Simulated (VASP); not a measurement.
# Sr2NiWO6 (I4/m) in VASP: notebook

Sr2NiWO6 is run at these levels: PBEsol; tasks: single point.

All numbers are computed with VASP 6.6.1; they aren't measurements. Logs are shortened: lines on timing, memory, paths and dates and some standing lists are left out, and cuts for length are marked.

## Step 1: The cell of the first run

The structure is tetragonal, space group I4/m (No. 87). The conventional cell has a = 5.507 Å, b = 5.507 Å, c = 7.901 Å, α = 90.00°, β = 90.00°, γ = 90.00°. W (site symmetry 4/m) has 6 O at 1.92 Å within 2.5 Å. Within 3.4 Å of Sr (site symmetry -4) lie 12 O at 2.57 to 2.99 Å and 4 W at 3.39 Å and 4 Ni at 3.39 Å. Ni (site symmetry 4/m) has 6 O at 2.02 to 2.03 Å within 2.7 Å. Within 2.5 Å of O (site symmetry 4) lie 1 W at 1.92 Å and 1 Ni at 2.03 Å. O (site symmetry m) has 1 W at 1.92 Å and 1 Ni at 2.02 Å and 2 Sr at 2.57 Å within 2.6 Å.

## Step 2: Single point, PBEsol, collinear spin, ferromagnetic start

Contents of INCAR:

```
ALGO = Normal
EDIFF = 1E-6
ENCUT = 520
GGA = PS
ISIF = 2
ISMEAR = -1
ISPIN = 2
KPAR = 4
LASPH = T
LCHARG = F
LMAXMIX = 4
LORBIT = 11
LREAL = F
LWAVE = F
MAGMOM = 0 0 0 1 0 0 0 0 0 0
NBANDS = 55
NELM = 150
PREC = Accurate
SIGMA = 0.05
```

Contents of KPOINTS:

```
k-points
0
Gamma
  7 7 7
```

Contents of POSCAR:

```
Sr2NiWO6
1.0
   -2.7533328809      2.7533328809      3.9505193498
    2.7533328809     -2.7533328809      3.9505193498
    2.7533328809      2.7533328809     -3.9505193498
W Sr Ni O
1 2 1 6
Direct
    0.5000000000      0.5000000000      0.0000000000
    0.2500000000      0.7500000000      0.5000000000
    0.7500000000      0.2500000000      0.5000000000
    0.0000000000      0.0000000000      0.0000000000
    0.7430983521      0.7430983521      0.0000000000
    0.2569016479      0.2569016479      0.0000000000
    0.7051830945      0.2187694346      0.9239525291
    0.7812305654      0.7051830945      0.4864136599
    0.2948169055      0.7812305654      0.0760474709
    0.2187694346      0.2948169055      0.5135863401
```

Potentials or basis: VASP PAW PBE potentials, release 64 (W_sv, Sr_sv, Ni, O).

Launch:

```sh
cat potpaw_PBE.64/W_sv/POTCAR potpaw_PBE.64/Sr_sv/POTCAR potpaw_PBE.64/Ni/POTCAR potpaw_PBE.64/O/POTCAR > POTCAR
mpirun -np 4 vasp_std > vasp.out
```

OUTCAR:

```text
EDIFF = 1E-6
   ENCUT = 520
   GGA = PS
   ISIF = 2
   ISMEAR = -1
   ISPIN = 2
   LASPH = T
   LORBIT = 11
   LREAL = F
   NELM = 150
   PREC = Accurate

 ion  position               nearest neighbor table
   1  0.500  0.500  0.000-   7 1.92   8 1.92   9 1.92  10 1.92   5 1.92   6 1.92   2 3.39   3 3.39
                             2 3.39   3 3.39   2 3.39   3 3.39   2 3.39   3 3.39
   2  0.250  0.750  0.500-   8 2.57   9 2.57  10 2.57   7 2.57   6 2.75   5 2.75   6 2.75   5 2.75
                            10 2.99   9 2.99   8 2.99   7 2.99   4 3.39   1 3.39   1 3.39   4 3.39
   3  0.750  0.250  0.500-   7 2.57   8 2.57  10 2.57   9 2.57   6 2.75   5 2.75   6 2.75   5 2.75
                             8 2.99   7 2.99  10 2.99   9 2.99   1 3.39   1 3.39   4 3.39   4 3.39
   4  0.000  0.000  0.000-  10 2.02   7 2.02   9 2.02   8 2.02   6 2.03   5 2.03   3 3.39   2 3.39
                             3 3.39   2 3.39   3 3.39   2 3.39   3 3.39   2 3.39
   5  0.743  0.743  0.000-   1 1.92   4 2.03   2 2.75   3 2.75   2 2.75   3 2.75
   6  0.257  0.257  0.000-   1 1.92   4 2.03   3 2.75   2 2.75   2 2.75   3 2.75
   7  0.705  0.219  0.924-   1 1.92   4 2.02   3 2.57   2 2.57   3 2.99   2 2.99
   8  0.781  0.705  0.486-   1 1.92   4 2.02   2 2.57   3 2.57   3 2.99   2 2.99
   9  0.295  0.781  0.076-   1 1.92   4 2.02   2 2.57   3 2.57   2 2.99   3 2.99
  10  0.219  0.295  0.514-   1 1.92   4 2.02   3 2.57   2 2.57   3 2.99   2 2.99

  LATTYP: Found a body centered tetragonal cell.
 ALAT       =     5.5066657618
 C/A-ratio  =     1.4348135589

  Lattice vectors:

 A1 = (  -2.7533328809,   2.7533328809,   3.9505193498)
 A2 = (   2.7533328809,  -2.7533328809,   3.9505193498)
 A3 = (   2.7533328809,   2.7533328809,  -3.9505193498)

Analysis of symmetry for initial positions (statically):
=====================================================================
 Subroutine PRICEL returns:
 Original cell was already a primitive cell.

 Routine SETGRP: Setting up the symmetry group for a
 body centered tetragonal supercell.

 Subroutine GETGRP returns: Found  8 space group operations
 (whereof  8 operations were pure point group operations)
 out of a pool of 16 trial point group operations.

The static configuration has the point symmetry C_4h.

Analysis of symmetry for dynamics (positions and initial velocities):
=====================================================================
 Subroutine PRICEL returns:
 Original cell was already a primitive cell.

 Routine SETGRP: Setting up the symmetry group for a
 body centered tetragonal supercell.

 Subroutine GETGRP returns: Found  8 space group operations
 (whereof  8 operations were pure point group operations)
 out of a pool of 16 trial point group operations.

The dynamic configuration has the point symmetry C_4h.

Analysis of structural, dynamic, and magnetic symmetry:
=====================================================================
 Subroutine PRICEL returns:
 Original cell was already a primitive cell.

 Routine SETGRP: Setting up the symmetry group for a
 body centered tetragonal supercell.

 Subroutine GETGRP returns: Found  8 space group operations
 (whereof  8 operations were pure point group operations)
 out of a pool of 16 trial point group operations.

The overall configuration has the point symmetry C_4h.

 Subroutine INISYM returns: Found  8 space group operations
 (whereof  8 operations are pure point group operations),
 and found     1 'primitive' translations

----------------------------------------------------------------------------------------

                                     Primitive cell

  volume of cell :     119.7931

  direct lattice vectors                    reciprocal lattice vectors
    -2.753332881  2.753332881  3.950519350     0.000000000  0.181598093  0.126565638
     2.753332881 -2.753332881  3.950519350     0.181598093  0.000000000  0.126565638
     2.753332881  2.753332881 -3.950519350     0.181598093  0.181598093  0.000000000

  length of vectors
     5.546916895  5.546916895  5.546916895     0.221352045  0.221352045  0.256818486

  position of ions in fractional coordinates (direct lattice)
     0.500000000  0.500000000  0.000000000
     0.250000000  0.750000000  0.500000000
     0.750000000  0.250000000  0.500000000
     0.000000000  0.000000000  0.000000000
     0.743098352  0.743098352  0.000000000
     0.256901648  0.256901648  0.000000000
     0.705183095  0.218769435  0.923952529
     0.781230565  0.705183095  0.486413660
     0.294816905  0.781230565  0.076047471
     0.218769435  0.294816905  0.513586340

  ion indices of the primitive-cell ions
   primitive index   ion index
                 1           1
                 2           2
                 3           3
                 4           4
                 5           5
                 6           6
                 7           7
                 8           8
                 9           9
                10          10

----------------------------------------------------------------------------------------

 KPOINTS: k-points

Automatic generation of k-mesh.
 Grid dimensions read from file:
 generate k-points for:    7    7    7

 Generating k-lattice:

  Cartesian coordinates                     Fractional coordinates (reciprocal lattice)
     0.000000000  0.025942585  0.018080805     0.142857143  0.000000000  0.000000000
     0.025942585  0.000000000  0.018080805     0.000000000  0.142857143  0.000000000
     0.025942585  0.025942585  0.000000000     0.000000000  0.000000000  0.142857143

  Length of vectors
     0.031621721  0.031621721  0.036688355

  Shift w.r.t. Gamma in fractional coordinates (k-lattice)
     0.000000000  0.000000000  0.000000000

 Subroutine IBZKPT returns following result:
 ===========================================

 Found     52 irreducible k-points:

 Following reciprocal coordinates:
            Coordinates               Weight
  0.000000  0.000000  0.000000      1.000000
  0.142857  0.000000  0.000000      8.000000
  0.285714  0.000000 -0.000000      8.000000
  0.428571  0.000000 -0.000000      8.000000
  0.142857  0.142857  0.000000      8.000000
  0.285714  0.142857  0.000000      8.000000
[... 16 lines left out ...]
  0.142857  0.142857  0.142857      8.000000
  0.285714  0.142857  0.142857      8.000000
 [... further k-points ...]
   k-points           NKPTS =     52   k-points in BZ     NKDIM =     52   number of bands    NBANDS=     55
   number of dos      NEDOS =    301   number of ions     NIONS =     10
   total plane-waves  NPLWV =  74088
   dimension x,y,z NGX =    42 NGY =   42 NGZ =   42
   dimension x,y,z NGXF=    84 NGYF=   84 NGZF=   84
   ions per type =               1   2   1   6
   NGX,Y,Z   is equivalent  to a cutoff of  12.59, 12.59, 12.59 a.u.
   NGXF,Y,Z  is equivalent  to a cutoff of  25.18, 25.18, 25.18 a.u.
 SYSTEM =  unknown system
   PREC   = accura    normal or accurate (medium, high low for compatibility)
   ISTART =      0    job   : 0-new  1-cont  2-samecut
   ICHARG =      2    charge: 1-file 2-atom 10-const
   ISPIN  =      2    spin polarized calculation?
   LNONCOLLINEAR =      F non collinear calculations
   LSORBIT =      F    spin-orbit coupling
   LASPH  =      T    aspherical Exc in radial PAW
   ENCUT  =  520.0 eV  38.22 Ry    6.18 a.u.  10.31 10.31 10.31*2*pi/ulx,y,z
   NELM   =    150;   NELMIN=  2; NELMDL= -5     # of ELM steps
   EDIFF  = 0.1E-05   stopping-criterion for ELM
   LREAL  =      F    real-space projection
   EDIFFG = 0.1E-04   stopping-criterion for IOM
   NSW    =      0    number of steps for IOM
   IBRION =     -1    ionic relax: 0-MD 1-quasi-New 2-CG
   NFREE  =      0    steps in history (QN), initial steepest desc. (CG)
   ISIF   =      2    stress and relaxation
   ISYM   =      2    0-nonsym 1-usesym 2-fastsym
   POTIM  = 0.5000    time-step for ionic-motion
   TEBEG  =    0.0;   TEEND  =   0.0 temperature during run
   PSTRESS=    0.0 pullay stress
   NELECT =      80.0000    total number of electrons
   NUPDOWN=      -1.0000    fix difference up-down
   EMIN   =  10.00;   EMAX   =-10.00  energy-range for DOS
   EFERMI =   0.00;   METHOD = LEGACY
   ISMEAR =    -1;   SIGMA  =   0.05  broadening in eV -4-tet -1-fermi 0-gaus
   EFERMI_NEDOS =   21; number of points for ismear=-14 and -15
   IALGO  =     38    algorithm
   IMIX   =      4    mixing-type and parameters
     AMIX     =   0.40;   BMIX     =  1.00
     AMIX_MAG =   1.60;   BMIX_MAG =  1.00
  volume/ion in A,a.u.               =      11.98        80.84
  Fermi-wavevector in a.u.,A,eV,Ry     =   1.430960  2.704123 27.859938  2.047648
  Thomas-Fermi vector in A             =   2.550749
   LORBIT       =     11    0 simple, 1 ext, 2 COOP (PROOUT), +10 PAW based schemes
   GGA     = PS    functional components
   LHFCALC =     F    Hartree Fock is set to
   AEXX    =    0.0000 exact exchange contribution
   IVDW    =     0    specifies the selected vdW correction
   LEPSILON=     F    determine dielectric tensor
   LRPA    =     F    only Hartree local field effects (RPA)
 spin polarized calculation
  energy-cutoff  :      520.00
  volume of cell :      119.79
 maximum number of plane-waves:      3245
 NGX is ok and might be reduce to    42
   NGX = 21   NGY = 21   NGZ = 21

 number of electron      80.0000007 magnetization       1.9997235

 Free energy of the ion-electron system (eV)
  ---------------------------------------------------
  ext. energy  EPLUGINS =         0.00000000
  ---------------------------------------------------
  free energy    TOTEN  =       -78.54076920 eV

  energy without entropy =      -78.54074994  energy(sigma->0) =      -78.54075957

 E-fermi :   5.3850     XC(G=0): -11.6273

 val. band max:        4.9250313442   @ k =   0.4286   0.0000  -0.0000
 cond. band min:       5.7374091029   @ k =  -0.4286  -0.4286   0.4286
 fundamental gap:      0.8123777587
 Fermi energy:         5.3849681556

 spin component 1

 k-point     1 :       0.0000    0.0000    0.0000
  band No.  band energies     occupation
      1     -70.5689      1.00000
      2     -34.8598      1.00000
      3     -34.8490      1.00000
      4     -34.8490      1.00000
      5     -28.6497      1.00000
      6     -28.5834      1.00000
[... 1309 lines left out ...]
     51      12.2839      0.00000
     52      12.7027      0.00000

 [... further k-points ...]

 spin component 2

 k-point     1 :       0.0000    0.0000    0.0000
  band No.  band energies     occupation
      1     -70.5484      1.00000
      2     -34.8356      1.00000
      3     -34.8216      1.00000
      4     -34.8215      1.00000
      5     -28.6511      1.00000
      6     -28.5850      1.00000
[... 1309 lines left out ...]
     51      12.3003      0.00000
     52      12.7460      0.00000

 [... further k-points ...]

 [bands above 52 left out]

------------------------ aborting loop because EDIFF is reached ----------------------------------------

  FORCE on cell =-STRESS in cart. coord.  units (eV):
  Direction    XX          YY          ZZ          XY          YZ          ZX
  --------------------------------------------------------------------------------------
  -------------------------------------------------------------------------------------
  Total        0.9404375      0.9404375      0.9949016      0.0000003      0.0000000      0.0000000
  in kB       12.5779221     12.5779221     13.3063538      0.0000039      0.0000000      0.0000000
  external PRESSURE =      12.8207327 kB  Pullay stress =       0.0000000 kB

 VOLUME and BASIS-vectors are now :
 -----------------------------------------------------------------------------
  energy-cutoff  :      520.00
  volume of cell :      119.79
      direct lattice vectors                 reciprocal lattice vectors
    -2.753332881  2.753332881  3.950519350     0.000000000  0.181598093  0.126565638
     2.753332881 -2.753332881  3.950519350     0.181598093  0.000000000  0.126565638
     2.753332881  2.753332881 -3.950519350     0.181598093  0.181598093  0.000000000

 POSITION                                       TOTAL-FORCE (eV/Angst)
 -----------------------------------------------------------------------------------
      0.00000      0.00000      3.95052         0.000000      0.000000      0.000000
      2.75333      0.00000      1.97526         0.000000     -0.000000      0.000000
      0.00000      2.75333      1.97526         0.000000     -0.000000      0.000000
      0.00000      0.00000      0.00000         0.000000      0.000000      0.000000
      0.00000      0.00000      5.87125         0.000000      0.000000      0.163282
      0.00000      0.00000      2.02979         0.000000     -0.000000     -0.163282
      1.20469      3.88321      0.00000        -0.122076      0.109074      0.000000
      1.12987      1.54864      3.95052         0.109074      0.122076      0.000000
      1.54864     -1.12987      3.95052         0.122076     -0.109074      0.000000
      1.62346      1.20469      0.00000        -0.109074     -0.122076     -0.000000
 -----------------------------------------------------------------------------------
    total drift:                                0.000000      0.000000      0.000000

  FREE ENERGIE OF THE ION-ELECTRON SYSTEM (eV)
  ---------------------------------------------------
  free  energy   TOTEN  =       -78.5407691988 eV

  energy  without entropy=      -78.5407499394  energy(sigma->0) =      -78.54075957

 total charge

# of ion       s       p       d       tot
------------------------------------------
    1        2.413   6.580   3.079  12.072
    2        1.998   5.764   0.219   7.982
    3        1.998   5.764   0.219   7.982
    4        0.352   0.484   8.198   9.034
    5        1.556   3.470   0.000   5.026
    6        1.556   3.470   0.000   5.026
    7        1.558   3.476   0.000   5.034
    8        1.558   3.476   0.000   5.034
    9        1.558   3.476   0.000   5.034
   10        1.558   3.476   0.000   5.034
--------------------------------------------------
tot         16.106  39.436  11.716  67.258

 magnetization (x)

# of ion       s       p       d       tot
------------------------------------------
    1        0.011   0.021   0.026   0.058
    2       -0.000  -0.000  -0.002  -0.003
    3       -0.000  -0.000  -0.002  -0.003
    4        0.002   0.002   1.560   1.564
    5        0.008   0.052   0.000   0.060
    6        0.008   0.052   0.000   0.060
    7        0.007   0.055   0.000   0.062
    8        0.007   0.055   0.000   0.062
    9        0.007   0.055   0.000   0.062
   10        0.007   0.055   0.000   0.062
--------------------------------------------------
tot          0.059   0.344   1.582   1.984
```

Wall time 9.7 min (4 MPI ranks of Intel Xeon Platinum 8259CL at 2.50GHz (Skylake/Cascade Lake), shared host); peak memory 0.68 GiB.

Results:

```yaml
Free_energy: -78.5408 eV
Pressure: 1.3 GPa
Largest_force: 0.164 eV/Å
Band_gap_on_the_k_mesh: 0.81 eV (least direct gap 0.94 eV)
Net_moment: 2.00 μB per cell
Site_moments: W +0.06; Sr -0.00; Ni +1.56; O +0.06 μB
Valence_electrons_inside_the_program's_atomic_spheres: W 12.07; Sr 7.98; Ni 9.03; O 5.03
```

Forces on the atoms (eV/Å):
```
W    0.000  0.000  0.000
Sr   0.000  0.000  0.000
Sr   0.000  0.000  0.000
Ni   0.000  0.000  0.000
O    0.000  0.000  0.163
O    0.000  0.000 -0.163
O   -0.122  0.109  0.000
O    0.109  0.122  0.000
O    0.122 -0.109  0.000
O   -0.109 -0.122  0.000
```

Levels at points of the mesh, in eV from the valence-band top:
Spin up:
```csv
k point,band 37,band 38,band 39,band 40,band 41,band 42,band 43,band 44,band 45,band 46
"(0.00, 0.00, 0.00)",-1.84,-1.38,-1.32,-1.32,-1.13,2.21,2.21,2.36,4.18,4.54
```
Spin down:
| k point | band 36 | band 37 | band 38 | band 39 | band 40 | band 41 | band 42 | band 43 |
| --- | --- | --- | --- | --- | --- | --- | --- | --- |
| (0.00, 0.00, 0.00) | -1.50 | -1.01 | -0.91 | -0.91 | 0.83 | 1.00 | 2.35 | 2.35 |

Caveat: the PAW data sets were made with another functional, which shifts forces and pressure a little; spin-orbit coupling is left out, which moves the levels of the heavy elements; a cell with one magnetic atom can't hold antiferromagnetic order, which such compounds often take.

## Step 3: Single point, PBEsol, collinear spin, ferromagnetic start

Contents of INCAR:

```
PREC = Accurate ; ENCUT = 520
EDIFF = 1E-6 ; ISMEAR = -1
SIGMA = 0.05 ; LREAL = F
LASPH = T ; NELM = 150
ALGO = Normal ; ISIF = 2
LWAVE = F ; LCHARG = F
ISPIN = 2 ; MAGMOM = 0 0 0 1 0 0 0 0 0 0
LORBIT = 11 ; LMAXMIX = 4
GGA = PS ; NBANDS = 55
KPAR = 4
```

Contents of KPOINTS:

```
regular mesh
0
Gamma
  7 7 7
```

Contents of POSCAR:

```
Sr2NiWO6
1.0
   -2.7599014515      2.7599014515      3.9299951730
    2.7599014515     -2.7599014515      3.9299951730
    2.7599014515      2.7599014515     -3.9299951730
W Sr Ni O
1 2 1 6
Direct
    0.5000000000      0.5000000000      0.0000000000
    0.2500000000      0.7500000000      0.5000000000
    0.7500000000      0.2500000000      0.5000000000
    0.0000000000      0.0000000000      0.0000000000
    0.7450000000      0.7450000000      0.0000000000
    0.2550000000      0.2550000000      0.0000000000
    0.7110000000      0.2270000000      0.9380000000
    0.7730000000      0.7110000000      0.4840000000
    0.2890000000      0.7730000000      0.0620000000
    0.2270000000      0.2890000000      0.5160000000
```

Potentials or basis: VASP PAW PBE potentials, release 64 (W_sv, Sr_sv, Ni, O).

Launch:

```sh
cat potpaw_PBE.64/W_sv/POTCAR potpaw_PBE.64/Sr_sv/POTCAR potpaw_PBE.64/Ni/POTCAR potpaw_PBE.64/O/POTCAR > POTCAR
mpirun -np 4 vasp_std > vasp.out
```

Run time: 6.5 min. Hardware: 4 MPI ranks of Intel Xeon Platinum 8175M at 2.50GHz (Skylake/Cascade Lake), shared host; peak memory 0.68 GiB.

Results (log left out):

* Free energy: -78.5184 eV
* Pressure: 2.0 GPa
* Largest force: 0.541 eV/Å
* Band gap on the k mesh: 0.78 eV (least direct gap 0.93 eV)
* Net moment: 2.00 μB per cell
* Site moments: W +0.06; Sr -0.00; Ni +1.57; O +0.06 μB
* Valence electrons inside the program's atomic spheres: W 12.10; Sr 7.97; Ni 9.04; O 5.03, 5.04 (each value once)

Forces in eV/Å, atoms in the order of the input:
```
W    0.000  0.000  0.000
Sr   0.000  0.000  0.000
Sr   0.000  0.000  0.000
Ni   0.000  0.000  0.000
O    0.000  0.000 -0.004
O    0.000  0.000  0.004
O   -0.446  0.305  0.000
O    0.305  0.446  0.000
O    0.446 -0.305  0.000
O   -0.305 -0.446  0.000
```

Stress tensor (GPa, compression positive):
```
2.31 0.00 0.00
0.00 2.31 0.00
0.00 0.00 1.35
```

Levels at points of the mesh, in eV from the valence-band top:
Spin up:
| k point | band 39 | band 40 | band 41 | band 42 | band 43 | band 44 |
| --- | --- | --- | --- | --- | --- | --- |
| (0.00, 0.00, 0.00) | -1.36 | -1.36 | -1.16 | 2.17 | 2.17 | 2.32 |
Spin down:
```csv
k point,band 36,band 37,band 38,band 39,band 40,band 41,band 42,band 43
"(0.00, 0.00, 0.00)",-1.50,-1.10,-0.99,-0.99,0.79,0.99,2.31,2.31
```

Caveat: the PAW data sets were made with another functional, which shifts forces and pressure a little; spin-orbit coupling is left out, which moves the levels of the heavy elements; a cell with one magnetic atom can't hold antiferromagnetic order, which such compounds often take.
